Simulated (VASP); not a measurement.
# BePd (Pm-3m) in VASP: further runs, part 2 of 2

VASP 6.6.1. The steps go on from the part before.

## 3. Single point, r2SCAN (strain +0.030 along x and y, +0.030 along z, atoms carried along)

POSCAR reads:

```
BePd
1.0
    2.8973900000      0.0000000000      0.0000000000
    0.0000000000      2.8973900000      0.0000000000
    0.0000000000      0.0000000000      2.8973900000
Be Pd
1 1
Direct
    0.0000000000      0.0000000000      0.0000000000
    0.5000000000      0.5000000000      0.5000000000
```

INCAR.step1 reads:

```
SYSTEM = BePd
  ALGO = Normal
  EDIFF = 1E-4
  ENCUT = 520
  GGA = PE
  ISMEAR = 0
  LASPH = .True.
  LCHARG = .False.
  LREAL = .False.
  LWAVE = .True.
  NBANDS = 13
  NELM = 100
  PREC = Accurate
  SIGMA = 0.15
```

INCAR.step2 reads:

```
SYSTEM = BePd
  ALGO = Normal
  EDIFF = 1E-6
  ENCUT = 520
  ISIF = 2
  ISMEAR = 0
  ISTART = 1
  LASPH = .True.
  LCHARG = .False.
  LMIXTAU = .True.
  LREAL = .False.
  LWAVE = .False.
  METAGGA = R2SCAN
  NBANDS = 13
  NELM = 100
  PREC = Accurate
  SIGMA = 0.15
```

KPOINTS reads:

```
k-points
0
Gamma
  16 16 16
  0 0 0
```

Potentials or basis: VASP PAW PBE potentials, release 64 (Be, Pd).

Run with:

```console
> cat potpaw_PBE.64/Be/POTCAR potpaw_PBE.64/Pd/POTCAR > POTCAR
> cp INCAR.step1 INCAR
> mpirun -np 1 vasp_std > vasp.out
> cp INCAR.step2 INCAR
> mpirun -np 1 vasp_std > vasp.out
```

OUTCAR:

```text
SYSTEM = BePd
   EDIFF = 1E-6
   ENCUT = 520
   ISIF = 2
   ISMEAR = 0
   ISTART = 1
   LASPH = .True.
   LREAL = .False.
   METAGGA = R2SCAN
   NELM = 100
   PREC = Accurate

 ion  position               nearest neighbor table
   1  0.000  0.000  0.000-   2 2.51   2 2.51   2 2.51   2 2.51   2 2.51   2 2.51   2 2.51   2 2.51

   2  0.500  0.500  0.500-   1 2.51   1 2.51   1 2.51   1 2.51   1 2.51   1 2.51   1 2.51   1 2.51

  LATTYP: Found a simple cubic cell.
 ALAT       =     2.8973900000

  Lattice vectors:

 A1 = (   2.8973900000,   0.0000000000,   0.0000000000)
 A2 = (   0.0000000000,   2.8973900000,   0.0000000000)
 A3 = (   0.0000000000,   0.0000000000,   2.8973900000)

Analysis of symmetry for initial positions (statically):
=====================================================================
 Subroutine PRICEL returns:
 Original cell was already a primitive cell.

 Routine SETGRP: Setting up the symmetry group for a
 simple cubic supercell.

 Subroutine GETGRP returns: Found 48 space group operations
 (whereof 48 operations were pure point group operations)
 out of a pool of 48 trial point group operations.

The static configuration has the point symmetry O_h .

Analysis of symmetry for dynamics (positions and initial velocities):
=====================================================================
 Subroutine PRICEL returns:
 Original cell was already a primitive cell.

 Routine SETGRP: Setting up the symmetry group for a
 simple cubic supercell.

 Subroutine GETGRP returns: Found 48 space group operations
 (whereof 48 operations were pure point group operations)
 out of a pool of 48 trial point group operations.

The dynamic configuration has the point symmetry O_h .

 Subroutine INISYM returns: Found 48 space group operations
 (whereof 48 operations are pure point group operations),
 and found     1 'primitive' translations

----------------------------------------------------------------------------------------

                                     Primitive cell

  volume of cell :      24.3232

  direct lattice vectors                    reciprocal lattice vectors
     2.897390000  0.000000000  0.000000000     0.345138211  0.000000000  0.000000000
     0.000000000  2.897390000  0.000000000     0.000000000  0.345138211  0.000000000
     0.000000000  0.000000000  2.897390000     0.000000000  0.000000000  0.345138211

  length of vectors
     2.897390000  2.897390000  2.897390000     0.345138211  0.345138211  0.345138211

  position of ions in fractional coordinates (direct lattice)
     0.000000000  0.000000000  0.000000000
     0.500000000  0.500000000  0.500000000

  ion indices of the primitive-cell ions
   primitive index   ion index
                 1           1
                 2           2

----------------------------------------------------------------------------------------

 KPOINTS: k-points

Automatic generation of k-mesh.
 Grid dimensions read from file:
 generate k-points for:   16   16   16

 Generating k-lattice:

  Cartesian coordinates                     Fractional coordinates (reciprocal lattice)
     0.021571138  0.000000000  0.000000000     0.062500000  0.000000000  0.000000000
     0.000000000  0.021571138  0.000000000     0.000000000  0.062500000  0.000000000
     0.000000000  0.000000000  0.021571138     0.000000000  0.000000000  0.062500000

  Length of vectors
     0.021571138  0.021571138  0.021571138

  Shift w.r.t. Gamma in fractional coordinates (k-lattice)
     0.000000000  0.000000000  0.000000000

 Subroutine IBZKPT returns following result:
 ===========================================

 Found    165 irreducible k-points:

 Following reciprocal coordinates:
            Coordinates               Weight
  0.000000  0.000000  0.000000      1.000000
  0.062500  0.000000  0.000000      6.000000
  0.125000  0.000000  0.000000      6.000000
  0.187500  0.000000  0.000000      6.000000
  0.250000  0.000000  0.000000      6.000000
  0.312500  0.000000  0.000000      6.000000
[... 16 lines left out ...]
  0.437500  0.125000  0.000000     24.000000
  0.500000  0.125000  0.000000     12.000000
 [... further k-points ...]
   k-points           NKPTS =    165   k-points in BZ     NKDIM =    165   number of bands    NBANDS=     13
   number of dos      NEDOS =    301   number of ions     NIONS =      2
   total plane-waves  NPLWV =  13824
   dimension x,y,z NGX =    24 NGY =   24 NGZ =   24
   dimension x,y,z NGXF=    48 NGYF=   48 NGZF=   48
   ions per type =               1   1
   NGX,Y,Z   is equivalent  to a cutoff of  13.77, 13.77, 13.77 a.u.
   NGXF,Y,Z  is equivalent  to a cutoff of  27.54, 27.54, 27.54 a.u.
 SYSTEM =  BePd
   PREC   = accura    normal or accurate (medium, high low for compatibility)
   ISTART =      1    job   : 0-new  1-cont  2-samecut
   ICHARG =      0    charge: 1-file 2-atom 10-const
   ISPIN  =      1    spin polarized calculation?
   LNONCOLLINEAR =      F non collinear calculations
   LSORBIT =      F    spin-orbit coupling
   LASPH  =      T    aspherical Exc in radial PAW
   ENCUT  =  520.0 eV  38.22 Ry    6.18 a.u.   5.39  5.39  5.39*2*pi/ulx,y,z
   NELM   =    100;   NELMIN=  2; NELMDL=  0     # of ELM steps
   EDIFF  = 0.1E-05   stopping-criterion for ELM
   LREAL  =      F    real-space projection
   EDIFFG = 0.1E-04   stopping-criterion for IOM
   NSW    =      0    number of steps for IOM
   IBRION =     -1    ionic relax: 0-MD 1-quasi-New 2-CG
   NFREE  =      0    steps in history (QN), initial steepest desc. (CG)
   ISIF   =      2    stress and relaxation
   ISYM   =      2    0-nonsym 1-usesym 2-fastsym
   POTIM  = 0.5000    time-step for ionic-motion
   TEBEG  =    0.0;   TEEND  =   0.0 temperature during run
   PSTRESS=    0.0 pullay stress
   NELECT =      12.0000    total number of electrons
   NUPDOWN=      -1.0000    fix difference up-down
   EMIN   =  10.00;   EMAX   =-10.00  energy-range for DOS
   EFERMI =   0.00;   METHOD = LEGACY
   ISMEAR =     0;   SIGMA  =   0.15  broadening in eV -4-tet -1-fermi 0-gaus
   EFERMI_NEDOS =   21; number of points for ismear=-14 and -15
   IALGO  =     38    algorithm
   IMIX   =      4    mixing-type and parameters
     AMIX     =   0.40;   BMIX     =  1.00
     AMIX_MAG =   1.60;   BMIX_MAG =  1.00
  volume/ion in A,a.u.               =      12.16        82.07
  Fermi-wavevector in a.u.,A,eV,Ry     =   1.293585  2.444521 22.767473  1.673362
  Thomas-Fermi vector in A             =   2.425221
   LORBIT       =      0    0 simple, 1 ext, 2 COOP (PROOUT), +10 PAW based schemes
   METAGGA = R2SCAN    functional components
   LHFCALC =     F    Hartree Fock is set to
   AEXX    =    0.0000 exact exchange contribution
   IVDW    =     0    specifies the selected vdW correction
   LEPSILON=     F    determine dielectric tensor
   LRPA    =     F    only Hartree local field effects (RPA)
 non-spin polarized calculation
 Gauss-broadening in eV      SIGMA  =   0.15
  energy-cutoff  :      520.00
  volume of cell :       24.32
 maximum number of plane-waves:       691
 NGX is ok and might be reduce to    24
   NGX = 11   NGY = 11   NGZ = 11

 number of electron      12.0000001 magnetization

 Free energy of the ion-electron system (eV)
  ---------------------------------------------------
  ext. energy  EPLUGINS =         0.00000000
  ---------------------------------------------------
  free energy    TOTEN  =       -28.37340036 eV

  energy without entropy =      -28.36352071  energy(sigma->0) =      -28.36846054

 E-fermi :   8.5594     XC(G=0): -12.9422

 val. band max:        8.5488106659   @ k =   0.5000   0.2500   0.1250
 cond. band min:       8.5963561662   @ k =   0.4375   0.3125   0.3125
 fundamental gap:      0.0475455003
 Fermi energy:         8.5594167926

 k-point     1 :       0.0000    0.0000    0.0000
  band No.  band energies     occupation
      1      -0.9989      2.00000
      2       3.3842      2.00000
      3       3.3842      2.00000
      4       6.2869      2.00000
      5       6.2869      2.00000
      6       6.2869      2.00000
      7      14.3097      0.00000
      8      14.3097      0.00000
      9      14.3097      0.00000
     10      22.6628      0.00000
     11      22.6628      0.00000
     12      25.0564      0.00000
     13      29.7939      0.00000
[... 353 lines left out ...]
 k-point    24 :       0.5000    0.1250    0.0000
  band No.  band energies     occupation
      1       2.2278      2.00000
      2       3.3456      2.00000
      3       4.0108      2.00000
      4       4.9698      2.00000
      5       5.4218      2.00000
      6       6.2467      2.00000
      7       8.4658      1.62248
      8      17.3535      0.00000
      9      18.8738      0.00000
     10      20.5135      0.00000
     11      22.1389      0.00000
     12      24.0179      0.00000
     13      25.1495      0.00000

 [... further k-points ...]
[... 5 lines left out ...]
  --------------------------------------------------------------------------------------
  -------------------------------------------------------------------------------------
  Total       -2.0149721     -2.0149721     -2.0149721     -0.0000000      0.0000000      0.0000000
  in kB     -132.7268399   -132.7268399   -132.7268399     -0.0000000      0.0000000      0.0000000
  external PRESSURE =    -132.7268399 kB  Pullay stress =       0.0000000 kB

 VOLUME and BASIS-vectors are now :
 -----------------------------------------------------------------------------
  energy-cutoff  :      520.00
  volume of cell :       24.32
      direct lattice vectors                 reciprocal lattice vectors
     2.897390000  0.000000000  0.000000000     0.345138211  0.000000000  0.000000000
     0.000000000  2.897390000  0.000000000     0.000000000  0.345138211  0.000000000
     0.000000000  0.000000000  2.897390000     0.000000000  0.000000000  0.345138211

 POSITION                                       TOTAL-FORCE (eV/Angst)
 -----------------------------------------------------------------------------------
      0.00000      0.00000      0.00000         0.000000      0.000000      0.000000
      1.44870      1.44870      1.44870         0.000000      0.000000      0.000000
 -----------------------------------------------------------------------------------
    total drift:                                0.000000     -0.000000     -0.000000

  FREE ENERGIE OF THE ION-ELECTRON SYSTEM (eV)
  ---------------------------------------------------
  free  energy   TOTEN  =       -28.3734003593 eV

  energy  without entropy=      -28.3635207124  energy(sigma->0) =      -28.36846054
```

It took 43 s on 1 thread of Intel Xeon 6975P-C (Granite Rapids), shared host; peak memory 0.18 GiB.

What came out:

- Free energy: -28.3734 eV
- Pressure: -13.3 GPa
- Band gap on the k mesh: none (metal or under the smearing width)

Levels at points of the mesh, in eV from the Fermi level:
```tsv
k point	band 3	band 4	band 5	band 6	band 7	band 8	band 9	band 10
(0.00, 0.00, 0.00)	-5.18	-2.27	-2.27	-2.27	5.75	5.75	5.75	14.10
(0.50, 0.00, 0.00)	-4.72	-3.65	-3.65	-2.14	-0.08	10.47	10.47	11.79
(0.50, 0.50, 0.00)	-3.18	-3.18	-1.63	-1.63	-1.31	5.27	5.63	9.35
(0.50, 0.50, 0.50)	-6.01	-1.24	-1.24	4.76	5.73	5.73	5.73	6.61
```

Caveat: the PAW data sets were made with another functional, which shifts forces and pressure a little.
